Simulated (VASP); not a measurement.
# YTe (Fm-3m) in VASP: notebook

The runs below take YTe through single point, with LDA.

Everything below comes from runs of VASP 6.6.1. Logs are shortened: lines on timing, memory, paths and dates and some standing lists are left out, and cuts for length are marked.

## Step 1: The cell of the first run

Symmetry: Fm-3m, No. 225, cubic system. Conventional cell: a = 4.480 Å, b = 4.480 Å, c = 4.480 Å, α = 90.00°, β = 90.00°, γ = 90.00°. Within 3.0 Å of Y (site symmetry m-3m) lie 6 Te at 2.24 Å. Te (site symmetry m-3m) has 6 Y at 2.24 Å within 3.0 Å.

## Step 2: Single point, LDA (volume scaled by 0.4)

The input, INCAR:

```
ALGO = Normal
EDIFF = 1E-6
ENCUT = 520
GGA = CA
ISIF = 2
ISMEAR = -1
LASPH = T
LCHARG = T
LELF = T
LREAL = F
LVHAR = T
LWAVE = F
NBANDS = 16
NELM = 100
PREC = Accurate
SIGMA = 0.05
```

The input, KPOINTS:

```
k-points
0
Gamma
  10 10 10
```

The input, POSCAR:

```
YTe
1.0
    0.0000000000      2.2398911512      2.2398911512
    2.2398911512      0.0000000000      2.2398911512
    2.2398911512      2.2398911512      0.0000000000
Y Te
1 1
Direct
    0.5000000000      0.5000000000      0.5000000000
    0.0000000000      0.0000000000      0.0000000000
```

Potentials or basis: VASP PAW LDA potentials, release 64 (Y_sv, Te).

Command:

```console
$ cat potpaw_LDA.64/Y_sv/POTCAR potpaw_LDA.64/Te/POTCAR > POTCAR
$ mpirun -np 1 vasp_std > vasp.out
```

OUTCAR:

```text
EDIFF = 1E-6
   ENCUT = 520
   GGA = CA
   ISIF = 2
   ISMEAR = -1
   LASPH = T
   LREAL = F
   NELM = 100
   PREC = Accurate

 ion  position               nearest neighbor table
   1  0.500  0.500  0.500-   2 2.24   2 2.24   2 2.24   2 2.24   2 2.24   2 2.24   2 3.88   2 3.88
                             2 3.88   2 3.88   2 3.88
   2  0.000  0.000  0.000-   1 2.24   1 2.24   1 2.24   1 2.24   1 2.24   1 2.24   1 3.88   1 3.88
                             1 3.88   1 3.88   1 3.88

  LATTYP: Found a face centered cubic cell.
 ALAT       =     4.4797823024

  Lattice vectors:

 A1 = (   0.0000000000,   2.2398911512,   2.2398911512)
 A2 = (   2.2398911512,   0.0000000000,   2.2398911512)
 A3 = (   2.2398911512,   2.2398911512,   0.0000000000)

Analysis of symmetry for initial positions (statically):
=====================================================================
 Subroutine PRICEL returns:
 Original cell was already a primitive cell.

 Routine SETGRP: Setting up the symmetry group for a
 face centered cubic supercell.

 Subroutine GETGRP returns: Found 48 space group operations
 (whereof 48 operations were pure point group operations)
 out of a pool of 48 trial point group operations.

The static configuration has the point symmetry O_h .

Analysis of symmetry for dynamics (positions and initial velocities):
=====================================================================
 Subroutine PRICEL returns:
 Original cell was already a primitive cell.

 Routine SETGRP: Setting up the symmetry group for a
 face centered cubic supercell.

 Subroutine GETGRP returns: Found 48 space group operations
 (whereof 48 operations were pure point group operations)
 out of a pool of 48 trial point group operations.

The dynamic configuration has the point symmetry O_h .

 Subroutine INISYM returns: Found 48 space group operations
 (whereof 48 operations are pure point group operations),
 and found     1 'primitive' translations

----------------------------------------------------------------------------------------

                                     Primitive cell

  volume of cell :      22.4756

  direct lattice vectors                    reciprocal lattice vectors
     0.000000000  2.239891151  2.239891151    -0.223225133  0.223225133  0.223225133
     2.239891151  0.000000000  2.239891151     0.223225133 -0.223225133  0.223225133
     2.239891151  2.239891151  0.000000000     0.223225133  0.223225133 -0.223225133

  length of vectors
     3.167684444  3.167684444  3.167684444     0.386637272  0.386637272  0.386637272

  position of ions in fractional coordinates (direct lattice)
     0.500000000  0.500000000  0.500000000
     0.000000000  0.000000000  0.000000000

  ion indices of the primitive-cell ions
   primitive index   ion index
                 1           1
                 2           2

----------------------------------------------------------------------------------------

 KPOINTS: k-points

Automatic generation of k-mesh.
 Grid dimensions read from file:
 generate k-points for:   10   10   10

 Generating k-lattice:

  Cartesian coordinates                     Fractional coordinates (reciprocal lattice)
    -0.022322513  0.022322513  0.022322513     0.100000000  0.000000000  0.000000000
     0.022322513 -0.022322513  0.022322513     0.000000000  0.100000000  0.000000000
     0.022322513  0.022322513 -0.022322513     0.000000000  0.000000000  0.100000000

  Length of vectors
     0.038663727  0.038663727  0.038663727

  Shift w.r.t. Gamma in fractional coordinates (k-lattice)
     0.000000000  0.000000000  0.000000000

 Subroutine IBZKPT returns following result:
 ===========================================

 Found     47 irreducible k-points:

 Following reciprocal coordinates:
            Coordinates               Weight
  0.000000  0.000000  0.000000      1.000000
  0.100000  0.000000  0.000000      8.000000
  0.200000  0.000000  0.000000      8.000000
  0.300000  0.000000  0.000000      8.000000
  0.400000  0.000000  0.000000      8.000000
  0.500000  0.000000  0.000000      4.000000
[... 16 lines left out ...]
  0.300000  0.300000  0.000000      6.000000
  0.400000  0.300000  0.000000     24.000000
 [... further k-points ...]
   k-points           NKPTS =     47   k-points in BZ     NKDIM =     47   number of bands    NBANDS=     16
   number of dos      NEDOS =    301   number of ions     NIONS =      2
   total plane-waves  NPLWV =  13824
   dimension x,y,z NGX =    24 NGY =   24 NGZ =   24
   dimension x,y,z NGXF=    48 NGYF=   48 NGZF=   48
   ions per type =               1   1
   NGX,Y,Z   is equivalent  to a cutoff of  12.60, 12.60, 12.60 a.u.
   NGXF,Y,Z  is equivalent  to a cutoff of  25.19, 25.19, 25.19 a.u.
 SYSTEM =  unknown system
   PREC   = accura    normal or accurate (medium, high low for compatibility)
   ISTART =      0    job   : 0-new  1-cont  2-samecut
   ICHARG =      2    charge: 1-file 2-atom 10-const
   ISPIN  =      1    spin polarized calculation?
   LNONCOLLINEAR =      F non collinear calculations
   LSORBIT =      F    spin-orbit coupling
   LASPH  =      T    aspherical Exc in radial PAW
   ENCUT  =  520.0 eV  38.22 Ry    6.18 a.u.   5.89  5.89  5.89*2*pi/ulx,y,z
   NELM   =    100;   NELMIN=  2; NELMDL= -5     # of ELM steps
   EDIFF  = 0.1E-05   stopping-criterion for ELM
   LREAL  =      F    real-space projection
   EDIFFG = 0.1E-04   stopping-criterion for IOM
   NSW    =      0    number of steps for IOM
   IBRION =     -1    ionic relax: 0-MD 1-quasi-New 2-CG
   NFREE  =      0    steps in history (QN), initial steepest desc. (CG)
   ISIF   =      2    stress and relaxation
   ISYM   =      2    0-nonsym 1-usesym 2-fastsym
   POTIM  = 0.5000    time-step for ionic-motion
   TEBEG  =    0.0;   TEEND  =   0.0 temperature during run
   PSTRESS=    0.0 pullay stress
   NELECT =      17.0000    total number of electrons
   NUPDOWN=      -1.0000    fix difference up-down
   EMIN   =  10.00;   EMAX   =-10.00  energy-range for DOS
   EFERMI =   0.00;   METHOD = LEGACY
   ISMEAR =    -1;   SIGMA  =   0.05  broadening in eV -4-tet -1-fermi 0-gaus
   EFERMI_NEDOS =   21; number of points for ismear=-14 and -15
   IALGO  =     38    algorithm
   IMIX   =      4    mixing-type and parameters
     AMIX     =   0.40;   BMIX     =  1.00
     AMIX_MAG =   1.60;   BMIX_MAG =  1.00
  volume/ion in A,a.u.               =      11.24        75.84
  Fermi-wavevector in a.u.,A,eV,Ry     =   1.491606  2.818727 30.271460  2.224890
  Thomas-Fermi vector in A             =   2.604240
   LORBIT       =      0    0 simple, 1 ext, 2 COOP (PROOUT), +10 PAW based schemes
   GGA     = CA    functional components
   LHFCALC =     F    Hartree Fock is set to
   AEXX    =    0.0000 exact exchange contribution
   IVDW    =     0    specifies the selected vdW correction
   LEPSILON=     F    determine dielectric tensor
   LRPA    =     F    only Hartree local field effects (RPA)
 non-spin polarized calculation
  energy-cutoff  :      520.00
  volume of cell :       22.48
 maximum number of plane-waves:       620
   NGX = 11   NGY = 11   NGZ = 11

 number of electron      16.9999999 magnetization

 Free energy of the ion-electron system (eV)
  ---------------------------------------------------
  ext. energy  EPLUGINS =         0.00000000
  ---------------------------------------------------
  free energy    TOTEN  =         5.66798946 eV

  energy without entropy =        5.67437854  energy(sigma->0) =        5.67118400

 E-fermi :  18.8621     XC(G=0): -14.6522

 val. band max:       18.8602854183   @ k =  -0.1000   0.1000   0.0000
 cond. band min:      18.8745330127   @ k =   0.4000   0.1000   0.0000
 fundamental gap:      0.0142475943
 Fermi energy:        18.8620803529

 k-point     1 :       0.0000    0.0000    0.0000
  band No.  band energies     occupation
      1     -24.1662      2.00000
      2      -3.9729      2.00000
      3      -3.9729      2.00000
      4      -3.9729      2.00000
      5       2.5043      2.00000
      6      16.5869      2.00000
[... 8 lines left out ...]
     15      31.8031      0.00000
     16      40.2992      0.00000

 k-point     2 :       0.1000    0.0000    0.0000
  band No.  band energies     occupation
      1     -24.1075      2.00000
      2      -4.5150      2.00000
      3      -3.9483      2.00000
      4      -3.9483      2.00000
      5       3.2038      2.00000
      6      15.4707      2.00000
[... 8 lines left out ...]
     15      32.6270      0.00000
     16      37.9571      0.00000

 k-point     3 :       0.2000    0.0000    0.0000
  band No.  band energies     occupation
      1     -23.9502      2.00000
      2      -5.6351      2.00000
      3      -3.8817      2.00000
      4      -3.8817      2.00000
      5       4.7596      2.00000
      6      13.6534      2.00000
[... 8 lines left out ...]
     15      32.8956      0.00000
     16      34.7832      0.00000

 k-point     4 :       0.3000    0.0000    0.0000
  band No.  band energies     occupation
      1     -23.7472      2.00000
      2      -6.7226      2.00000
      3      -3.7943      2.00000
      4      -3.7943      2.00000
      5       6.4465      2.00000
      6      12.0766      2.00000
[... 8 lines left out ...]
     15      30.1743      0.00000
     16      31.4087      0.00000
[... 324 lines left out ...]
 k-point    22 :      -0.2000    0.2000    0.0000
  band No.  band energies     occupation
      1     -23.6638      2.00000
      2      -6.4590      2.00000
      3      -4.8091      2.00000
      4      -3.6283      2.00000
      5       7.0745      2.00000
      6      11.0933      2.00000
[... 8 lines left out ...]
     15      30.8552      0.00000
     16      34.2976      0.00000

 k-point    23 :       0.3000    0.3000    0.0000
  band No.  band energies     occupation
      1     -23.5575      2.00000
      2      -6.0679      2.00000
      3      -4.6788      2.00000
      4      -4.6788      2.00000
      5       5.0529      2.00000
      6      12.3721      2.00000
[... 8 lines left out ...]
     15      31.7315      0.00000
     16      32.0630      0.00000

 k-point    24 :       0.4000    0.3000    0.0000
  band No.  band energies     occupation
      1     -23.3998      2.00000
      2      -6.4640      2.00000
      3      -4.8657      2.00000
      4      -4.7518      2.00000
      5       4.7251      2.00000
      6      12.7614      2.00000
[... 8 lines left out ...]
     15      31.1999      0.00000
     16      31.6341      0.00000

 [... further k-points ...]
[... 5 lines left out ...]
  --------------------------------------------------------------------------------------
  -------------------------------------------------------------------------------------
  Total       56.2802517     56.2802517     56.2802517      0.0000000     -0.0000000      0.0000000
  in kB     4011.9533628   4011.9533628   4011.9533628      0.0000000     -0.0000000      0.0000000
  external PRESSURE =    4011.9533628 kB  Pullay stress =       0.0000000 kB

 VOLUME and BASIS-vectors are now :
 -----------------------------------------------------------------------------
  energy-cutoff  :      520.00
  volume of cell :       22.48
      direct lattice vectors                 reciprocal lattice vectors
     0.000000000  2.239891151  2.239891151    -0.223225133  0.223225133  0.223225133
     2.239891151  0.000000000  2.239891151     0.223225133 -0.223225133  0.223225133
     2.239891151  2.239891151  0.000000000     0.223225133  0.223225133 -0.223225133

 POSITION                                       TOTAL-FORCE (eV/Angst)
 -----------------------------------------------------------------------------------
      2.23989      2.23989      2.23989        -0.000000     -0.000000      0.000000
      0.00000      0.00000      0.00000         0.000000      0.000000      0.000000
 -----------------------------------------------------------------------------------
    total drift:                               -0.000000     -0.000000      0.000000

  FREE ENERGIE OF THE ION-ELECTRON SYSTEM (eV)
  ---------------------------------------------------
  free  energy   TOTEN  =         5.6679894620 eV

  energy  without entropy=        5.6743785438  energy(sigma->0) =        5.67118400
```

It took 9.9 s on 1 thread of Intel Xeon Platinum 8488C (Sapphire Rapids), shared host; peak memory 0.16 GiB.

Results:

| Item | Value |
| --- | --- |
| Free energy | 5.6680 eV |
| Pressure | 401.2 GPa |

Levels at points of the mesh, in eV from the Fermi level:
```
           k point  band 5  band 6  band 7  band 8  band 9  band 10  band 11  band 12  band 13  band 14
(0.00, 0.00, 0.00)  -16.36   -2.28   -2.28   -2.28    0.73     0.73     0.94     0.94     0.94     2.98
(0.50, 0.00, 0.00)  -10.53   -8.34   -7.15   -7.15    2.62     2.62     3.15     5.76     8.53     8.53
(0.50, 0.50, 0.00)  -15.67   -6.41   -3.08   -0.20   -0.20     3.43     5.56     5.56     8.95    10.94
```

Caveat: spin-orbit coupling is left out, which moves the levels of the heavy elements.

(Part 1 of 2 ends here.)
